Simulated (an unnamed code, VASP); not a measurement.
# ScIr3C in two plane-wave programs, part 3 of 3

One calculation is typed for both programs; each brings its own data sets. How far apart do they land? The cell is taken from a series of runs on this material, whose earlier steps may have relaxed, scaled, displaced or heated it; both programs get it as it stands.

VASP 6.6.1 and the unnamed code.

So far: The starting structure; VASP: zone-centre phonons, PBEsol.

**3. The unnamed code: zone-centre phonons, PBEsol**

Level of this step: the unnamed code beside VASP: Kohn-Sham DFT, plane waves, PBEsol (unnamed code).

The unnamed code runs on its PAW soft_1 files.

The same cell, functional, mesh and smearing now go to the unnamed code, which takes its cutoff from its data sets.

The input, input.yaml:

```yaml
crystal:
  lattice:
    - [4.5845517381, 0.0, 0.0]
    - [0.0, 4.5845517381, 0.0]
    - [0.0, 0.0, 4.5845517381]
  atoms:
    - { symbol: Sc, position: [0.0, 0.0, 0.0] }
    - { symbol: Ir, position: [0.5, 0.0, 0.0] }
    - { symbol: Ir, position: [0.0, 0.5, 0.0] }
    - { symbol: Ir, position: [0.0, 0.0, 0.5] }
    - { symbol: C, position: [0.5, 0.5, 0.5] }
kpoints:
  mp_grid: { grid: [8, 8, 8] }
hamiltonian:
  xc: pbesol
  pseudopotentials: { kind: paw, paw: { folder: soft_1 }, xc_functional: pbe }
scf:
  occupations: { method: methfessel_paxton, width: 0.2 }
output:
  eigenvalues: true
phonons:
  method: dfpt
```

Run with:

```sh
$ dft run input.yaml --threads 4 --pin off --max-ram 10240MiB --backend cpu --events-out ev --progress --plain --runs-dir out
```

Numbers of over 12 decimals in the logs are rounded to 6 here.

What it wrote:

```text
zone centre: on kpoints.mp_grid the ground state, and the responses unless they are solved on pairs of k-points, stand on 125 of the mesh's 512 k-points, reduced under 8 symmetry operations, with k and −k counted as one. Each operation leaves every solved displacement unchanged or reverses it
Engine: dft, x86_64-unknown-linux-gnu
Pseudopotentials: kind: paw
Pseudopotential: Sc, paw, valence charge 11, recommended cutoff 420 eV (normal), soft_1/Sc.paw
Pseudopotential: Ir, paw, valence charge 17, recommended cutoff 420 eV (normal), soft_1/Ir.paw
Pseudopotential: C, paw, valence charge 4, recommended cutoff 420 eV (normal), soft_1/C.paw
Functional definition: PBEsol
  exchange = pbesol_x
  correlation = pbesol_c
Crystal: 5 atoms, lattice volume = 96.359 Å³
Basis set: ecut = 420 eV, 1863 PW (Γ), exchange–correlation on 64×64×64 points (8 copies of the dense FFT grid, shifted against one another)
Bands: 40, of which v1, the nominal top of the filled ones, is band 33 counted from 1 (32 counted from 0)
Symmetry: 48 space group operations
k-points: 125 of 512 (irreducible under 8 space group operations)
Non-local potential: Sc, projectors of the file, l = 0: 3, l = 1: 2, l = 2: 3, l = 3: 1
Non-local potential: Ir, projectors of the file, l = 0: 3, l = 1: 2, l = 2: 2, l = 3: 1
Non-local potential: C, projectors of the file, l = 0: 2, l = 1: 2, l = 2: 1
PAW form: soft (Blöchl's): semilocal exchange-correlation on the pseudo side does not see the compensation charge
PAW frozen core: Sc, regenerated for the run's functional, and the local potential with it (the file was generated under x = pbe(κ = 0.804, μ = 0.219515), c = pbe(β = 0.066725))
PAW frozen core: Ir, regenerated for the run's functional, and the local potential with it (the file was generated under x = pbe(κ = 0.804, μ = 0.219515), c = pbe(β = 0.066725))
PAW frozen core: C, regenerated for the run's functional, and the local potential with it (the file was generated under x = pbe(κ = 0.804, μ = 0.219515), c = pbe(β = 0.066725))
PAW one-centre angular grid: Sc, 590 points (default); XC on 64 Gauss nodes
PAW one-centre angular grid: Ir, 590 points (default); XC on 64 Gauss nodes
PAW one-centre angular grid: C, 110 points (default); XC on 64 Gauss nodes
Initial density: superposition of atomic densities (chi_scale 0.1, normalization cell), built separately for each of the 2 bonded fragments (scf.initial_density.interfragment_charge_transfer: auto; true builds it for the cell as a whole; a typed value also counts as a typed key of the start: scf.initial_density.chi_scale says what that changes, if anything)
Initial wavefunctions: pseudopotential atomic-orbital guess
Functional: x = pbesol(κ = 0.804, μ = 0.123457), c = pbesol(β = 0.046)
SCF iter   1: F=—  HF=-37750.698676 eV  |F-HF|=—  |Δ(HF+E_count)|=         —  Δρ=1.33e-1  dr2=4.49e1  ethr=3.10e-3  ⟨swp⟩=5.0  Hψ=16364  notcnv=0
preconditioner: auto → Kerker (q_TF=auto, 2.562 Å⁻¹)  [metal: Δε(μ)=0.011 eV  Ē_g=4.388 eV  σ=0.200 eV  W_gap=0.05  n_scr=26 (ndim 8)  ℏωp=22.1 eV  f_vac=0.000  D(μ)=7.45/eV (n_scr^D=80)]
SCF iter   2: F=—  HF=-37746.247056 eV  |F-HF|=—  |Δ(HF+E_count)|=    4.45e0  S|Δr|=    0.00e0  Δρ=6.99e-2  dr2=1.39e1  ethr=3.10e-3  ⟨swp⟩=5.7  Hψ=30519  notcnv=0
automatic band count: the SCF goes on with 47 bands, as 40 were too few: they end inside the smearing window of the response
SCF iter   3: F=—  HF=-37744.337768 eV  |F-HF|=—  |Δ(HF+E_count)|=    1.91e0  S|Δr|=    0.00e0  Δρ=4.87e-2  dr2=4.22e0  ethr=3.10e-3  ⟨swp⟩=2.3  Hψ=9845  notcnv=0  defer=576
SCF iter   4: F=—  HF=-37743.995517 eV  |F-HF|=—  |Δ(HF+E_count)|=   3.42e-1  S|Δr|=    0.00e0  Δρ=2.91e-2  dr2=1.53e0  ethr=3.10e-3  ⟨swp⟩=2.0  Hψ=7286  notcnv=0  defer=384
SCF iter   5: F=—  HF=-37743.774131 eV  |F-HF|=—  |Δ(HF+E_count)|=   2.21e-1  S|Δr|=    0.00e0  Δρ=7.48e-3  dr2=9.10e-2  ethr=2.31e-3  ⟨swp⟩=2.0  Hψ=7789  notcnv=0  defer=384
SCF iter   6: F=—  HF=-37743.761114 eV  |F-HF|=—  |Δ(HF+E_count)|=   1.30e-2  S|Δr|=    0.00e0  Δρ=1.08e-3  dr2=1.19e-3  ethr=1.38e-4  ⟨swp⟩=1.5  Hψ=6279  notcnv=0  defer=381
SCF iter   7: F=—  HF=-37743.761396 eV  |F-HF|=—  |Δ(HF+E_count)|=   2.82e-4  S|Δr|=    0.00e0  Δρ=8.49e-4  dr2=1.43e-3  ethr=1.81e-6  ⟨swp⟩=2.1  Hψ=7898  notcnv=0  defer=381
SCF iter   8: F=—  HF=-37743.761260 eV  |F-HF|=—  |Δ(HF+E_count)|=   1.36e-4  S|Δr|=    0.00e0  Δρ=4.14e-4  dr2=3.35e-4  ethr=1.81e-6  ⟨swp⟩=1.2  Hψ=5502  notcnv=0  defer=381
SCF iter   9: F=—  HF=-37743.761218 eV  |F-HF|=—  |Δ(HF+E_count)|=   4.21e-5  S|Δr|=    0.00e0  Δρ=2.28e-5  dr2=6.84e-7  ethr=5.08e-7  ⟨swp⟩=1.4  Hψ=5537  notcnv=0  defer=381
SCF iter  10: F=—  HF=-37743.761219 eV  |F-HF|=—  |Δ(HF+E_count)|=   1.63e-6  S|Δr|=    0.00e0  Δρ=5.00e-6  dr2=2.35e-8  ethr=1.04e-9  ⟨swp⟩=2.0  Hψ=7820  notcnv=0  defer=381
SCF iter  11: F=—  HF=-37743.761219 eV  |F-HF|=—  |Δ(HF+E_count)|=  3.71e-10  S|Δr|=    0.00e0  Δρ=1.43e-6  dr2=2.33e-9  ethr=3.56e-11  ⟨swp⟩=2.0  Hψ=7721  notcnv=0  defer=381
SCF iter  12: F=—  HF=-37743.761219 eV  |F-HF|=—  |Δ(HF+E_count)|=  1.16e-10  S|Δr|=    0.00e0  Δρ=3.94e-7  dr2=1.49e-10  ethr=3.53e-12  ⟨swp⟩=2.0  Hψ=7813  notcnv=0  defer=381
SCF iter  13: F=-37743.761219 eV  HF=-37743.761219 eV  |F-HF|=7.28e-12  |Δ(HF+E_count)|=  7.28e-12  S|Δr|=    0.00e0  Δρ=7.80e-8  dr2=7.00e-12  ethr=1.00e-12  ⟨swp⟩=10.4  Hψ=27986  notcnv=0
SCF 1 converged in 13 iterations: F = -37743.761219 eV  dr2 = 7.00e-12
  greatest PAW one-centre occupation: 1.000 electrons in one spin orbital (limit 2), on the Ir atom at site 3 (counted from 0), in its partial waves of l = 0
DFPT response loops at Γ: preconditioner auto → Kerker (q_TF=auto, 2.562 Å⁻¹) (partly filled bands, converged f_vac=0.000); β = 1.00, the filter's whole step (`scf.mixing.beta` (0.50) is not read by the response loops under this deck's `scf.mixing.preconditioner`; to damp them name `kerker` or `kerker_dos`, under which they read `scf.mixing.beta`, and type it under 1.00, their step now; both keys bind the ground state too); Broyden in place of MSR1
SCF converged after 13 iterations
Stability not checked: this state was not tested for a lower state beside it, because cold or Methfessel-Paxton smearing, or corrected tetrahedra, fill the levels in a way that the test cannot read (fill_not_monotonic; see scf.lower_state_search)
Free energy (F): -37743.761219 eV
Harris-Foulkes:  -37743.761219 eV  (|F-HF|=7.28e-12)
Internal energy: -37743.758062 eV  (E = F + TS)
E sigma→0 (E₀):  -37743.760430 eV
Entropy (-TS):   -0.003157 eV (-0.631 meV/atom)
Fermi energy:    12.038076 eV
--- Per-component energies (eV) ---
  E_band       = -955.083514
  E_kinetic    = 1914.233617
  E_local      = -7203.380045  (includes V_loc(G=0)·N_el)
  E_nonlocal   = 757.833555
  E_hartree    = 2764.601598
  E_xc         = -808.378570
  E_vxc        = -917.887520  (∫ρ·V_xc dr)
  E_paw        = -28456.535101  (= ΣΔE_a)
  E_vpaw       = -1035.087296  (= ΣTr[D̂ρ^β])
  E_aug_tail   = 0.001139  (compensation charges beyond the density's cutoff)
  E_ewald      = -6713.080425
  E_core_change = 0.946170  (= ΣΔE_core)
  E_smearing   = -0.003157  (= −TS)
  E_closure    = -0.000000  (closes the sum)
  Σ components = -37743.761219   (vs F -37743.761219, Δ=0.00e0)
--- Band table (eV; the first three rows and the last of 125) ---
  k-point 0: bands = [... 29 lower, 11.2721, 11.2721, 11.2721, 12.2565, 12.2565, 12.2565, 12.4898, 14.8396, ... 10 higher]
  k-point 1: bands = [... 29 lower, 11.4685, 11.6482, 11.6482, 12.1851, 12.1851, 12.2567, 12.3986, 14.5191, ... 10 higher]
  k-point 2: bands = [... 29 lower, 11.4352, 11.4352, 11.5985, 12.1271, 12.2571, 12.4354, 12.4354, 14.0850, ... 10 higher]
  k-point 124: bands = [... 29 lower, 11.1580, 11.7005, 11.7005, 12.2317, 12.2317, 12.2317, 13.6557, 14.1998, ... 10 higher]
--- Phonons (Γ-DFPT): 4 representative perturbations + reference, on 125 of 512 k-points (Σ response iterations 15) ---
  k mesh reduced under 8 symmetry operations, with k and −k counted as one. Each operation leaves every solved displacement unchanged or reverses it
  ASR residual: 5.192e-5 → 0.000e0 eV/Å²; symmetrization residual: 1.198e-6 eV/Å²
  ASR residual per site (eV/Å²): 2.67e-5 5.19e-5 5.19e-5 5.19e-5 6.92e-7
  Γ frequencies (cm⁻¹): -340.40 -340.40 -340.40 -133.54 -133.54 -133.54 -90.68 -90.68 -90.68 0.00 0.00 0.00 402.29 402.29 402.29
  non-analytic LO–TO correction: not included (Born effective charges unavailable; polar crystals: no LO–TO splitting at Γ)
```

The job ended after 52 s (4 threads of Intel Xeon Platinum 8488C (Sapphire Rapids), shared host; peak memory 1.7 GiB).

Reading the cycles: dr2 is the Hartree energy of the density residual (eV), the measure of convergence; HF is the Harris–Foulkes estimate of the energy, which meets the free energy F at convergence.

**4. Differences**

Known differences besides the potentials themselves: the data sets hold 66 valence electrons in the unnamed code (on its PAW soft_1 files) and 42 in VASP; the cutoff is 420 eV in the unnamed code and 600 eV in VASP; the unnamed code makes its cores anew for this functional, VASP keeps those of its PBE data sets. Total energies have different zeros and are not compared.

The two programs side by side:

```csv
quantity,unnamed code,VASP,difference
"optical mode 1 to 3 (imaginary, printed as negative) (cm⁻¹)",-340.4,-340.6,+0.2
"optical mode 4 to 6 (imaginary, printed as negative) (cm⁻¹)",-133.5,-134.5,+0.9
"optical mode 7 to 9 (imaginary, printed as negative) (cm⁻¹)",-90.7,-91.3,+0.6
optical mode 10 to 12 (cm⁻¹),402.3,417.1,-3.56 %
```

Modes are paired by rising frequency, not by their patterns, so a pair may set unlike modes beside each other; they are those without the splitting of longitudinal modes.

**5. Outcome**

| Item | Value |
| --- | --- |
| r.m.s. difference of the optical zone-centre modes, each program's sorted by frequency (zone-centre phonons, PBEsol) | 7.4 cm⁻¹ |
| difference in optical mode 10 to 12 (zone-centre phonons, PBEsol) | -3.6 % |

The r.m.s. difference of the optical zone-centre modes, each program's sorted by frequency is 7.4 cm⁻¹ (zone-centre phonons, PBEsol). The data sets hold unlike numbers of valence electrons (66 in the unnamed code and 42 in VASP), so part of the differences may come from the potentials. Among the rows given in per cent, the largest difference of the zone-centre phonons, PBEsol pair is in optical mode 10 to 12, -3.6 %. Such differences can come from data sets, numerical settings and the points named under the comparisons, not from the functional's error against experiment.

[Lines on the potential files, build, host, timing and source positions are cut from VASP's logs without a mark.]

[Logs are printed without paths, hosts, clocks, repeated set-up lines and the standing remarks that a program may print on its own settings, such as how far it seeks lower states.]

[Hosts, paths, dates, database ids (printed as entryN), source tags and the programs' standing remarks are cut or masked in the printed files.]

[VASP runs that did not converge can be left out without a line of their own.]
